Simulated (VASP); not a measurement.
# TiPd (Pm-3m) in VASP: a series of runs

Runs on TiPd. Level: PBEsol. Tasks: single point.

Everything below comes from runs of VASP 6.6.1. Logs are shortened: lines on timing, memory, paths and dates and some standing lists are left out, and cuts for length are marked.

## 1. The structure

It takes space group Pm-3m (No. 221, cubic). Conventional cell: a = 3.131 Å, b = 3.131 Å, c = 3.131 Å, α = 90.00°, β = 90.00°, γ = 90.00°. Ti (site symmetry m-3m) has 8 Pd at 2.71 Å as nearest neighbours. Pd (site symmetry m-3m) has 8 Ti at 2.71 Å as nearest neighbours.

## 2. Single point, PBEsol

Contents of INCAR:

```
SYSTEM = TiPd
  PREC = Accurate
  ENCUT = 520
  EDIFF = 1E-6
  ISMEAR = 0
  SIGMA = 0.05
  LREAL = .False.
  LASPH = .True.
  NELM = 100
  ALGO = Fast
  ISIF = 2
  LWAVE = .False.
  LCHARG = .False.
  GGA = PS
  NBANDS = 18
```

Contents of KPOINTS:

```
Automatic mesh
0
Gamma
  10 10 10
  0 0 0
```

Contents of POSCAR:

```
TiPd
1.0
    3.1306458509      0.0000000000      0.0000000000
    0.0000000000      3.1306458509      0.0000000000
    0.0000000000      0.0000000000      3.1306458509
Ti Pd
1 1
Direct
    0.5000000000      0.5000000000      0.5000000000
    0.0000000000      0.0000000000      0.0000000000
```

Potentials or basis: VASP PAW PBE potentials, release 64 (Ti_sv, Pd).

Launch:

```bash
$ cat potpaw_PBE.64/Ti_sv/POTCAR potpaw_PBE.64/Pd/POTCAR > POTCAR
$ mpirun -np 1 vasp_std > vasp.out
```

OUTCAR:

```text
SYSTEM = TiPd
   PREC = Accurate
   ENCUT = 520
   EDIFF = 1E-6
   ISMEAR = 0
   LREAL = .False.
   LASPH = .True.
   NELM = 100
   ISIF = 2
   GGA = PS

 ion  position               nearest neighbor table
   1  0.500  0.500  0.500-   2 2.71   2 2.71   2 2.71   2 2.71   2 2.71   2 2.71   2 2.71   2 2.71

   2  0.000  0.000  0.000-   1 2.71   1 2.71   1 2.71   1 2.71   1 2.71   1 2.71   1 2.71   1 2.71

  LATTYP: Found a simple cubic cell.
 ALAT       =     3.1306458509

  Lattice vectors:

 A1 = (   3.1306458509,   0.0000000000,   0.0000000000)
 A2 = (   0.0000000000,   3.1306458509,   0.0000000000)
 A3 = (   0.0000000000,   0.0000000000,   3.1306458509)

Analysis of symmetry for initial positions (statically):
=====================================================================
 Subroutine PRICEL returns:
 Original cell was already a primitive cell.

 Routine SETGRP: Setting up the symmetry group for a
 simple cubic supercell.

 Subroutine GETGRP returns: Found 48 space group operations
 (whereof 48 operations were pure point group operations)
 out of a pool of 48 trial point group operations.

The static configuration has the point symmetry O_h .

Analysis of symmetry for dynamics (positions and initial velocities):
=====================================================================
 Subroutine PRICEL returns:
 Original cell was already a primitive cell.

 Routine SETGRP: Setting up the symmetry group for a
 simple cubic supercell.

 Subroutine GETGRP returns: Found 48 space group operations
 (whereof 48 operations were pure point group operations)
 out of a pool of 48 trial point group operations.

The dynamic configuration has the point symmetry O_h .

 Subroutine INISYM returns: Found 48 space group operations
 (whereof 48 operations are pure point group operations),
 and found     1 'primitive' translations

----------------------------------------------------------------------------------------

                                     Primitive cell

  volume of cell :      30.6833

  direct lattice vectors                    reciprocal lattice vectors
     3.130645851  0.000000000  0.000000000     0.319422907  0.000000000  0.000000000
     0.000000000  3.130645851  0.000000000     0.000000000  0.319422907  0.000000000
     0.000000000  0.000000000  3.130645851     0.000000000  0.000000000  0.319422907

  length of vectors
     3.130645851  3.130645851  3.130645851     0.319422907  0.319422907  0.319422907

  position of ions in fractional coordinates (direct lattice)
     0.500000000  0.500000000  0.500000000
     0.000000000  0.000000000  0.000000000

  ion indices of the primitive-cell ions
   primitive index   ion index
                 1           1
                 2           2

----------------------------------------------------------------------------------------

 KPOINTS: Automatic mesh

Automatic generation of k-mesh.
 Grid dimensions read from file:
 generate k-points for:   10   10   10

 Generating k-lattice:

  Cartesian coordinates                     Fractional coordinates (reciprocal lattice)
     0.031942291  0.000000000  0.000000000     0.100000000  0.000000000  0.000000000
     0.000000000  0.031942291  0.000000000     0.000000000  0.100000000  0.000000000
     0.000000000  0.000000000  0.031942291     0.000000000  0.000000000  0.100000000

  Length of vectors
     0.031942291  0.031942291  0.031942291

  Shift w.r.t. Gamma in fractional coordinates (k-lattice)
     0.000000000  0.000000000  0.000000000

 Subroutine IBZKPT returns following result:
 ===========================================

 Found     56 irreducible k-points:

 Following reciprocal coordinates:
            Coordinates               Weight
  0.000000  0.000000  0.000000      1.000000
  0.100000  0.000000  0.000000      6.000000
  0.200000  0.000000  0.000000      6.000000
  0.300000  0.000000  0.000000      6.000000
  0.400000  0.000000  0.000000      6.000000
  0.500000  0.000000  0.000000      3.000000
[... 16 lines left out ...]
  0.200000  0.100000  0.100000     24.000000
  0.300000  0.100000  0.100000     24.000000
 [... further k-points ...]
   k-points           NKPTS =     56   k-points in BZ     NKDIM =     56   number of bands    NBANDS=     18
   number of dos      NEDOS =    301   number of ions     NIONS =      2
   total plane-waves  NPLWV =  13824
   dimension x,y,z NGX =    24 NGY =   24 NGZ =   24
   dimension x,y,z NGXF=    48 NGYF=   48 NGZF=   48
   ions per type =               1   1
   NGX,Y,Z   is equivalent  to a cutoff of  12.74, 12.74, 12.74 a.u.
   NGXF,Y,Z  is equivalent  to a cutoff of  25.49, 25.49, 25.49 a.u.
 SYSTEM =  TiPd
   PREC   = accura    normal or accurate (medium, high low for compatibility)
   ISTART =      0    job   : 0-new  1-cont  2-samecut
   ICHARG =      2    charge: 1-file 2-atom 10-const
   ISPIN  =      1    spin polarized calculation?
   LNONCOLLINEAR =      F non collinear calculations
   LSORBIT =      F    spin-orbit coupling
   LASPH  =      T    aspherical Exc in radial PAW
   ENCUT  =  520.0 eV  38.22 Ry    6.18 a.u.   5.82  5.82  5.82*2*pi/ulx,y,z
   NELM   =    100;   NELMIN=  2; NELMDL= -5     # of ELM steps
   EDIFF  = 0.1E-05   stopping-criterion for ELM
   LREAL  =      F    real-space projection
   EDIFFG = 0.1E-04   stopping-criterion for IOM
   NSW    =      0    number of steps for IOM
   IBRION =     -1    ionic relax: 0-MD 1-quasi-New 2-CG
   NFREE  =      0    steps in history (QN), initial steepest desc. (CG)
   ISIF   =      2    stress and relaxation
   ISYM   =      2    0-nonsym 1-usesym 2-fastsym
   POTIM  = 0.5000    time-step for ionic-motion
   TEBEG  =    0.0;   TEEND  =   0.0 temperature during run
   PSTRESS=    0.0 pullay stress
   NELECT =      22.0000    total number of electrons
   NUPDOWN=      -1.0000    fix difference up-down
   EMIN   =  10.00;   EMAX   =-10.00  energy-range for DOS
   EFERMI =   0.00;   METHOD = LEGACY
   ISMEAR =     0;   SIGMA  =   0.05  broadening in eV -4-tet -1-fermi 0-gaus
   EFERMI_NEDOS =   21; number of points for ismear=-14 and -15
   IALGO  =     68    algorithm
   IMIX   =      4    mixing-type and parameters
     AMIX     =   0.40;   BMIX     =  1.00
     AMIX_MAG =   1.60;   BMIX_MAG =  1.00
  volume/ion in A,a.u.               =      15.34       103.53
  Fermi-wavevector in a.u.,A,eV,Ry     =   1.465261  2.768943 29.211587  2.146991
  Thomas-Fermi vector in A             =   2.581139
   LORBIT       =      0    0 simple, 1 ext, 2 COOP (PROOUT), +10 PAW based schemes
   GGA     = PS    functional components
   LHFCALC =     F    Hartree Fock is set to
   AEXX    =    0.0000 exact exchange contribution
   IVDW    =     0    specifies the selected vdW correction
   LEPSILON=     F    determine dielectric tensor
   LRPA    =     F    only Hartree local field effects (RPA)
 non-spin polarized calculation
 RMM-DIIS sequential band-by-band and
 Gauss-broadening in eV      SIGMA  =   0.05
  energy-cutoff  :      520.00
  volume of cell :       30.68
 maximum number of plane-waves:       852
 NGX is ok and might be reduce to    24
   NGX = 11   NGY = 11   NGZ = 11

 number of electron      22.0000004 magnetization

 Free energy of the ion-electron system (eV)
  ---------------------------------------------------
  ext. energy  EPLUGINS =         0.00000000
  ---------------------------------------------------
  free energy    TOTEN  =       -15.26221470 eV

  energy without entropy =      -15.25961578  energy(sigma->0) =      -15.26091524

 E-fermi :  10.1205     XC(G=0): -12.7074

 val. band max:       10.0943381378   @ k =   0.4000   0.4000   0.1000
 cond. band min:      10.1536660402   @ k =   0.4000   0.2000   0.1000
 fundamental gap:      0.0593279024
 Fermi energy:        10.1205238379

 k-point     1 :       0.0000    0.0000    0.0000
  band No.  band energies     occupation
      1     -47.1260      2.00000
      2     -23.3696      2.00000
      3     -23.3696      2.00000
      4     -23.3696      2.00000
      5       2.5801      2.00000
      6       4.7430      2.00000
[... 10 lines left out ...]
     17      18.3317      0.00000
     18      18.3317      0.00000

 k-point     2 :       0.1000    0.0000    0.0000
  band No.  band energies     occupation
      1     -47.1242      2.00000
      2     -23.3882      2.00000
      3     -23.3686      2.00000
      4     -23.3686      2.00000
      5       2.7680      2.00000
      6       4.8139      2.00000
[... 10 lines left out ...]
     17      18.8177      0.00000
     18      18.8177      0.00000

 k-point     3 :       0.2000    0.0000    0.0000
  band No.  band energies     occupation
      1     -47.1196      2.00000
      2     -23.4367      2.00000
      3     -23.3660      2.00000
      4     -23.3660      2.00000
      5       3.3032      2.00000
      6       5.0137      2.00000
[... 10 lines left out ...]
     17      20.0620      0.00000
     18      20.0620      0.00000

 k-point     4 :       0.3000    0.0000    0.0000
  band No.  band energies     occupation
      1     -47.1138      2.00000
      2     -23.4961      2.00000
      3     -23.3629      2.00000
      4     -23.3629      2.00000
      5       4.0776      2.00000
      6       5.2975      2.00000
[... 375 lines left out ...]
      4     -23.3841      2.00000
      5       3.1287      2.00000
      6       5.0122      2.00000
[... 10 lines left out ...]
     17      18.2340      0.00000
     18      18.6103      0.00000

 k-point    23 :       0.2000    0.1000    0.1000
  band No.  band energies     occupation
      1     -47.1163      2.00000
      2     -23.4335      2.00000
      3     -23.3832      2.00000
      4     -23.3815      2.00000
      5       3.6300      2.00000
      6       5.1869      2.00000
[... 10 lines left out ...]
     17      19.3711      0.00000
     18      19.4092      0.00000

 k-point    24 :       0.3000    0.1000    0.1000
  band No.  band energies     occupation
      1     -47.1107      2.00000
      2     -23.4916      2.00000
      3     -23.3786      2.00000
      4     -23.3783      2.00000
      5       4.3319      2.00000
      6       5.4333      2.00000
[... 10 lines left out ...]
     17      20.6230      0.00000
     18      20.8294      0.00000

 [... further k-points ...]
[... 5 lines left out ...]
  --------------------------------------------------------------------------------------
  -------------------------------------------------------------------------------------
  Total        0.0540653      0.0540653      0.0540653     -0.0000000      0.0000000     -0.0000000
  in kB        2.8231057      2.8231057      2.8231057     -0.0000000      0.0000000     -0.0000000
  external PRESSURE =       2.8231057 kB  Pullay stress =       0.0000000 kB

 VOLUME and BASIS-vectors are now :
 -----------------------------------------------------------------------------
  energy-cutoff  :      520.00
  volume of cell :       30.68
      direct lattice vectors                 reciprocal lattice vectors
     3.130645851  0.000000000  0.000000000     0.319422907  0.000000000  0.000000000
     0.000000000  3.130645851  0.000000000     0.000000000  0.319422907  0.000000000
     0.000000000  0.000000000  3.130645851     0.000000000  0.000000000  0.319422907

 POSITION                                       TOTAL-FORCE (eV/Angst)
 -----------------------------------------------------------------------------------
      1.56532      1.56532      1.56532         0.000000      0.000000      0.000000
      0.00000      0.00000      0.00000         0.000000      0.000000      0.000000
 -----------------------------------------------------------------------------------
    total drift:                                0.000000      0.000000     -0.000000

  FREE ENERGIE OF THE ION-ELECTRON SYSTEM (eV)
  ---------------------------------------------------
  free  energy   TOTEN  =       -15.2622147002 eV

  energy  without entropy=      -15.2596157836  energy(sigma->0) =      -15.26091524
```

Wall time 1.7 min (1 thread of AMD EPYC 7R13, shared host); peak memory 0.13 GiB.

What came out:

```
Free energy            : -15.2622 eV
Pressure               : 0.3 GPa
Band gap on the k mesh : none (metal or under the smearing width)
```

Caveat: the PAW data sets were made with another functional, which shifts forces and pressure a little.

## 3. Single point, PBEsol

This run uses another cell than the first one, of 15.38 Å³/atom, 1.002 times its volume.

Contents of INCAR:

```
SYSTEM = TiPd
PREC = Accurate
ENCUT = 520
EDIFF = 1E-7
ISMEAR = 0
SIGMA = 0.05
LREAL = .FALSE.
LASPH = .TRUE.
NELM = 80
ALGO = Fast
ISIF = 2
LWAVE = .FALSE.
LCHARG = .FALSE.
GGA = PS
NBANDS = 18
```

Contents of KPOINTS:

```
regular mesh
0
G
  10 10 10
  0 0 0
```

Contents of POSCAR:

```
TiPd
1.0
    3.1329801104      0.0000000000      0.0000000000
    0.0000000000      3.1329801104      0.0000000000
    0.0000000000      0.0000000000      3.1329801104
Ti Pd
1 1
Direct
    0.5000000000      0.5000000000      0.5000000000
    0.0000000000      0.0000000000      0.0000000000
```

Potentials or basis: VASP PAW PBE potentials, release 64 (Ti_sv, Pd).

Launch:

```bash
$ cat potpaw_PBE.64/Ti_sv/POTCAR potpaw_PBE.64/Pd/POTCAR > POTCAR
$ mpirun -np 1 vasp_std > vasp.out
```

Run time: 2.7 min. Hardware: 1 thread of AMD EPYC 7R13, shared host; peak memory 0.13 GiB.

It converged, with:

```yaml
Free_energy: -15.2623 eV
Pressure: -0.1 GPa
Band_gap_on_the_k_mesh: none (metal or under the smearing width)
```

Levels at points of the mesh, in eV from the Fermi level:
```csv
k point,band 8,band 9,band 10,band 11,band 12,band 13,band 14,band 15
"(0.00, 0.00, 0.00)",-3.11,-3.11,-3.11,0.49,0.49,2.26,2.26,2.26
"(0.50, 0.00, 0.00)",-3.42,-3.42,-2.69,-0.94,-0.49,0.37,0.37,1.60
"(0.50, 0.50, 0.00)",-4.11,-1.95,-0.71,0.50,0.50,0.93,2.31,2.31
"(0.50, 0.50, 0.50)",-1.90,-1.90,-1.78,-1.78,-1.78,2.46,2.46,7.07
```

Caveat: the PAW data sets were made with another functional, which shifts forces and pressure a little.

## 4. Single point, PBEsol

This run uses another cell than the first one, of 16.24 Å³/atom, 1.059 times its volume.

Contents of INCAR:

```
SYSTEM = TiPd
ALGO = Fast
EDIFF = 1E-6
ENCUT = 520
GGA = PS
ISIF = 2
ISMEAR = 0
LASPH = .TRUE.
LCHARG = .FALSE.
LREAL = .FALSE.
LWAVE = .FALSE.
NBANDS = 18
NELM = 80
PREC = Accurate
SIGMA = 0.05
```

Contents of KPOINTS:

```
k-points
0
G
  10 10 10
  0 0 0
```

Contents of POSCAR:

```
TiPd
1.0
    3.1905648617      0.0000000000      0.0000000000
    0.0000000000      3.1905648617      0.0000000000
    0.0000000000      0.0000000000      3.1905648617
Ti Pd
1 1
Direct
    0.5000000000      0.5000000000      0.5000000000
    0.0000000000      0.0000000000      0.0000000000
```

Launch:

```bash
$ cat potpaw_PBE.64/Ti_sv/POTCAR potpaw_PBE.64/Pd/POTCAR > POTCAR
$ mpirun -np 1 vasp_std > vasp.out
```

Run time: 2.3 min. Hardware: 1 thread of AMD EPYC 7R13, shared host; peak memory 0.13 GiB.

The run converged. Its results:

```
Free energy            : -15.2152 eV
Pressure               : -8.4 GPa
Band gap on the k mesh : none (metal or under the smearing width)
```

Levels at points of the mesh, in eV from the Fermi level:
| k point | band 7 | band 8 | band 9 | band 10 | band 11 | band 12 | band 13 | band 14 | band 15 | band 16 |
| --- | --- | --- | --- | --- | --- | --- | --- | --- | --- | --- |
| (0.00, 0.00, 0.00) | -4.99 | -2.94 | -2.94 | -2.94 | 0.44 | 0.44 | 2.07 | 2.07 | 2.07 | 7.88 |
| (0.50, 0.00, 0.00) | -3.45 | -3.24 | -3.24 | -2.56 | -0.83 | -0.55 | 0.36 | 0.36 | 1.49 | 2.81 |
| (0.50, 0.50, 0.00) | -3.85 | -3.85 | -1.87 | -0.71 | 0.47 | 0.47 | 0.85 | 2.11 | 2.11 | 2.20 |
| (0.50, 0.50, 0.50) | -4.27 | -1.83 | -1.83 | -1.65 | -1.65 | -1.65 | 2.26 | 2.26 | 6.66 | 8.10 |

Caveat: the PAW data sets were made with another functional, which shifts forces and pressure a little.

## 5. Summary

```tsv
cell	further INCAR settings	gap on the mesh (eV)	pressure (GPa)
Pm-3m, 15.34 Å³/atom	ALGO = Fast; EDIFF = 1e-06; NBANDS = 18	none	0.3
Pm-3m, 15.38 Å³/atom	ALGO = Fast; EDIFF = 1e-07; NBANDS = 18	none	-0.1
Pm-3m, 16.24 Å³/atom	ALGO = Fast; EDIFF = 1e-06; NBANDS = 18	none	-8.4
```

Alike in all rows: task single point; level PBEsol; potentials or basis VASP PAW PBE potentials, release 64 (Ti_sv, Pd); no spin polarisation; k mesh 10 × 10 × 10; cutoff (eV) 520; smearing gaussian 0.05 eV.

Every run on the cell as given and a fine mesh finds a metal.

Caveats: the PAW data sets were made with another functional, which shifts forces and pressure a little.

Absolute energies hang on the potentials; compare differences alone.
